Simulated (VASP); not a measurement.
# Tc3Mo (Pm-3m) in VASP: notebook, part 2 of 2

VASP 6.6.1. The steps go on from the part before.

## Step 4: Single point, PBEsol+D3(BJ)

Contents of INCAR:

```
PREC = Accurate
ENCUT = 500
EDIFF = 1E-6
ISMEAR = -1
SIGMA = 0.2
LREAL = F
LASPH = T
NELM = 120
ALGO = Normal
ISIF = 2
LWAVE = F
LCHARG = F
GGA = PS
IVDW = 12
NBANDS = 34
GGA_COMPAT = F
```

Contents of KPOINTS:

```
Automatic mesh
0
Gamma
  6 6 6
```

Contents of POSCAR:

```
Tc3Mo
1.0
    3.9143190000      0.0000000000      0.0000000000
    0.0000000000      3.9143190000      0.0000000000
    0.0000000000      0.0000000000      3.9143190000
Tc Mo
3 1
Direct
    0.0000000000      0.5000000000      0.5000000000
    0.5000000000      0.0000000000      0.5000000000
    0.5000000000      0.5000000000      0.0000000000
    0.0000000000      0.0000000000      0.0000000000
```

Potentials or basis: VASP PAW PBE potentials, release 64 (Tc_pv, Mo_sv).

Command:

```sh
cat potpaw_PBE.64/Tc_pv/POTCAR potpaw_PBE.64/Mo_sv/POTCAR > POTCAR
mpirun -np 1 vasp_std > vasp.out
```

OUTCAR:

```text
PREC = Accurate
   ENCUT = 500
   EDIFF = 1E-6
   ISMEAR = -1
   LREAL = F
   LASPH = T
   NELM = 120
   ISIF = 2
   GGA = PS
   IVDW = 12
 IVDW          = 12

 ion  position               nearest neighbor table
   1  0.000  0.500  0.500-   2 2.77   3 2.77   4 2.77   3 2.77   4 2.77   2 2.77   4 2.77   4 2.77
                             2 2.77   3 2.77   3 2.77   2 2.77
   2  0.500  0.000  0.500-   1 2.77   3 2.77   4 2.77   3 2.77   4 2.77   1 2.77   3 2.77   3 2.77
                             1 2.77   4 2.77   4 2.77   1 2.77
   3  0.500  0.500  0.000-   1 2.77   2 2.77   4 2.77   1 2.77   2 2.77   2 2.77   4 2.77   2 2.77
                             1 2.77   4 2.77   1 2.77   4 2.77
   4  0.000  0.000  0.000-   1 2.77   2 2.77   3 2.77   1 2.77   2 2.77   1 2.77   3 2.77   1 2.77
                             2 2.77   3 2.77   2 2.77   3 2.77

  LATTYP: Found a simple cubic cell.
 ALAT       =     3.9143190000

  Lattice vectors:

 A1 = (   3.9143190000,   0.0000000000,   0.0000000000)
 A2 = (   0.0000000000,   3.9143190000,   0.0000000000)
 A3 = (   0.0000000000,   0.0000000000,   3.9143190000)

Analysis of symmetry for initial positions (statically):
=====================================================================
 Subroutine PRICEL returns:
 Original cell was already a primitive cell.

 Routine SETGRP: Setting up the symmetry group for a
 simple cubic supercell.

 Subroutine GETGRP returns: Found 48 space group operations
 (whereof 48 operations were pure point group operations)
 out of a pool of 48 trial point group operations.

The static configuration has the point symmetry O_h .

Analysis of symmetry for dynamics (positions and initial velocities):
=====================================================================
 Subroutine PRICEL returns:
 Original cell was already a primitive cell.

 Routine SETGRP: Setting up the symmetry group for a
 simple cubic supercell.

[... 119 lines left out ...]
   EFERMI_NEDOS =   21; number of points for ismear=-14 and -15
   IALGO  =     38    algorithm
   IMIX   =      4    mixing-type and parameters
     AMIX     =   0.40;   BMIX     =  1.00
     AMIX_MAG =   1.60;   BMIX_MAG =  1.00
  volume/ion in A,a.u.               =      14.99       101.18
  Fermi-wavevector in a.u.,A,eV,Ry     =   1.571004  2.968767 33.579899  2.468053
  Thomas-Fermi vector in A             =   2.672653
   LORBIT       =      0    0 simple, 1 ext, 2 COOP (PROOUT), +10 PAW based schemes
   GGA     = PS    functional components
   LHFCALC =     F    Hartree Fock is set to
   AEXX    =    0.0000 exact exchange contribution
   IVDW    =    12    specifies the selected vdW correction
   LEPSILON=     F    determine dielectric tensor
   LRPA    =     F    only Hartree local field effects (RPA)
 non-spin polarized calculation
  energy-cutoff  :      500.00
  volume of cell :       59.97
 maximum number of plane-waves:      1568
 NGX is ok and might be reduce to    30
   NGX = 15   NGY = 15   NGZ = 15

 number of electron      52.9999979 magnetization

 Free energy of the ion-electron system (eV)
  ---------------------------------------------------
  ext. energy  EPLUGINS =         0.00000000
  ---------------------------------------------------
  free energy    TOTEN  =       -45.29595363 eV

  energy without entropy =      -44.73199807  energy(sigma->0) =      -45.01397585

 E-fermi :  12.0969     XC(G=0): -13.6902

 val. band max:       12.0363184890   @ k =   0.5000   0.3333   0.1667
 cond. band min:      12.1302025065   @ k =   0.5000   0.3333   0.0000
 fundamental gap:      0.0938840175
 Fermi energy:        12.0969422478

 k-point     1 :       0.0000    0.0000    0.0000
  band No.  band energies     occupation
      1     -48.5851      2.00000
      2     -26.9973      2.00000
      3     -26.9973      2.00000
      4     -26.9973      2.00000
      5     -26.4990      2.00000
      6     -26.4990      2.00000
[... 729 lines left out ...]
     33      15.4638      0.00000
     34      15.4661      0.00000

------------------------ aborting loop because EDIFF is reached ----------------------------------------

 Edisp (eV)   -2.49244

 E8    (eV) :    -1.7223

  FORCE on cell =-STRESS in cart. coord.  units (eV):
  Direction    XX          YY          ZZ          XY          YZ          ZX
  --------------------------------------------------------------------------------------
  -------------------------------------------------------------------------------------
  Total      -6.61056    -6.61056    -6.61056     0.00000    -0.00000    -0.00000
  in kB    -176.59567  -176.59567  -176.59567     0.00000    -0.00000    -0.00000
  external pressure =     -176.60 kB  Pullay stress =        0.00 kB

 VOLUME and BASIS-vectors are now :
 -----------------------------------------------------------------------------
  energy-cutoff  :      500.00
  volume of cell :       59.97
      direct lattice vectors                 reciprocal lattice vectors
     3.914319000  0.000000000  0.000000000     0.255472280  0.000000000  0.000000000
     0.000000000  3.914319000  0.000000000     0.000000000  0.255472280  0.000000000
     0.000000000  0.000000000  3.914319000     0.000000000  0.000000000  0.255472280

 POSITION                                       TOTAL-FORCE (eV/Angst)
 -----------------------------------------------------------------------------------
      0.00000      1.95716      1.95716         0.000000      0.000000      0.000000
      1.95716      0.00000      1.95716         0.000000      0.000000      0.000000
      1.95716      1.95716      0.00000         0.000000      0.000000      0.000000
      0.00000      0.00000      0.00000         0.000000      0.000000      0.000000
 -----------------------------------------------------------------------------------
    total drift:                                0.000000      0.000000     -0.000000

  FREE ENERGIE OF THE ION-ELECTRON SYSTEM (eV)
  ---------------------------------------------------
  free  energy   TOTEN  =       -47.7883954462 eV

  energy  without entropy=      -47.2244398819  energy(sigma->0) =      -47.50641766
```

stdout:

```text
POSCAR found type information on POSCAR TcMo
 POSCAR found :  2 types and       4 ions
 scaLAPACK will be used
 -----------------------------------------------------------------------------
|                                                                             |
|                                                                             |
|     You enforced a specific xc type in the INCAR file but a different       |
|     I HOPE YOU KNOW WHAT YOU ARE DOING!                                     |
|                                                                             |
 -----------------------------------------------------------------------------

 LDA part: xc-table for (Slater+PW92), standard interpolation
 POSCAR, INCAR and KPOINTS ok, starting setup
 FFT: planning ... GRIDC
 FFT: planning ... GRID_SOFT
 FFT: planning ... GRID
 WAVECAR not read
 entering main loop
```

Run time: 16 s. Hardware: 1 thread of Intel Xeon 6975P-C (Granite Rapids), shared host; peak memory 0.18 GiB.

Results:

- Free energy: -47.7884 eV
- Pressure: -17.7 GPa
- Band gap on the k mesh: zero (an odd number of electrons rules out a gap without spin polarisation)
- Dispersion energy per atom: -0.623 eV

Levels at points of the mesh, in eV from the Fermi level:
```
           k point  band 22  band 23  band 24  band 25  band 26  band 27  band 28  band 29  band 30  band 31
(0.00, 0.00, 0.00)    -1.46    -1.46     1.07     1.07     2.75     3.31     3.31     3.35     3.35     3.35
(0.50, 0.00, 0.00)    -2.41    -2.41    -0.66    -0.46     0.26     0.26     0.34     0.72     0.72     0.94
(0.50, 0.50, 0.00)    -2.38    -2.38    -2.35    -2.09    -0.36    -0.35    -0.35     0.45     0.68     0.72
(0.50, 0.50, 0.50)    -1.62    -1.62    -1.44    -1.44     1.17     1.36     1.36     1.36     2.81     2.81
```

Caveat: the cell stands under tension; the PAW data sets were made with another functional, which shifts forces and pressure a little.

## Step 5: Single point, PBEsol+D3(BJ)

Contents of INCAR:

```
SYSTEM = Tc3Mo
  ALGO = Normal
  EDIFF = 1E-6
  ENCUT = 500
  GGA = PS
  GGA_COMPAT = .False.
  ISIF = 2
  ISMEAR = -1
  IVDW = 12
  LASPH = .True.
  LCHARG = .False.
  LREAL = .False.
  LWAVE = .False.
  NBANDS = 34
  NELM = 120
  PREC = Accurate
  SIGMA = 0.1
```

Contents of KPOINTS:

```
k-points
0
Gamma
  6 6 6
  0 0 0
```

POSCAR is that of step 4.

Command:

```sh
cat potpaw_PBE.64/Tc_pv/POTCAR potpaw_PBE.64/Mo_sv/POTCAR > POTCAR
mpirun -np 1 vasp_std > vasp.out
```

Run time: 16 s. Hardware: 1 thread of Intel Xeon 6975P-C (Granite Rapids), shared host; peak memory 0.19 GiB.

The run converged. Its results:

| Quantity | Value |
| --- | --- |
| Free energy | -47.5810 eV |
| Pressure | -18.5 GPa |
| Band gap on the k mesh | zero (an odd number of electrons rules out a gap without spin polarisation) |
| Dispersion energy per atom | -0.623 eV |

Levels at points of the mesh, in eV from the Fermi level:
```tsv
k point	band 22	band 23	band 24	band 25	band 26	band 27	band 28	band 29	band 30	band 31
(0.00, 0.00, 0.00)	-1.48	-1.48	1.05	1.05	2.73	3.30	3.30	3.34	3.34	3.34
(0.50, 0.00, 0.00)	-2.42	-2.42	-0.68	-0.47	0.24	0.24	0.33	0.71	0.71	0.93
(0.50, 0.50, 0.00)	-2.39	-2.39	-2.37	-2.10	-0.38	-0.37	-0.37	0.44	0.66	0.70
(0.50, 0.50, 0.50)	-1.64	-1.64	-1.45	-1.45	1.15	1.34	1.34	1.34	2.79	2.79
```

Caveat: the cell stands under tension; the PAW data sets were made with another functional, which shifts forces and pressure a little.

## Step 6: Summary

```tsv
smearing	gap on the mesh (eV)	pressure (GPa)
fermi-dirac 0.5 eV	none	-12.0
fermi-dirac 0.3 eV	none	-16.3
fermi-dirac 0.2 eV	none	-17.7
fermi-dirac 0.1 eV	none	-18.5
```

Alike in all rows: task single point; level PBEsol+D3(BJ); potentials or basis VASP PAW PBE potentials, release 64 (Tc_pv, Mo_sv); no spin polarisation; cell as given; k mesh 6 × 6 × 6; cutoff (eV) 500.

Caveats: the cell stands under tension; the PAW data sets were made with another functional, which shifts forces and pressure a little; so wide a smearing shifts energies and pressures (at least some runs).

Absolute energies hang on the potentials; compare differences alone.
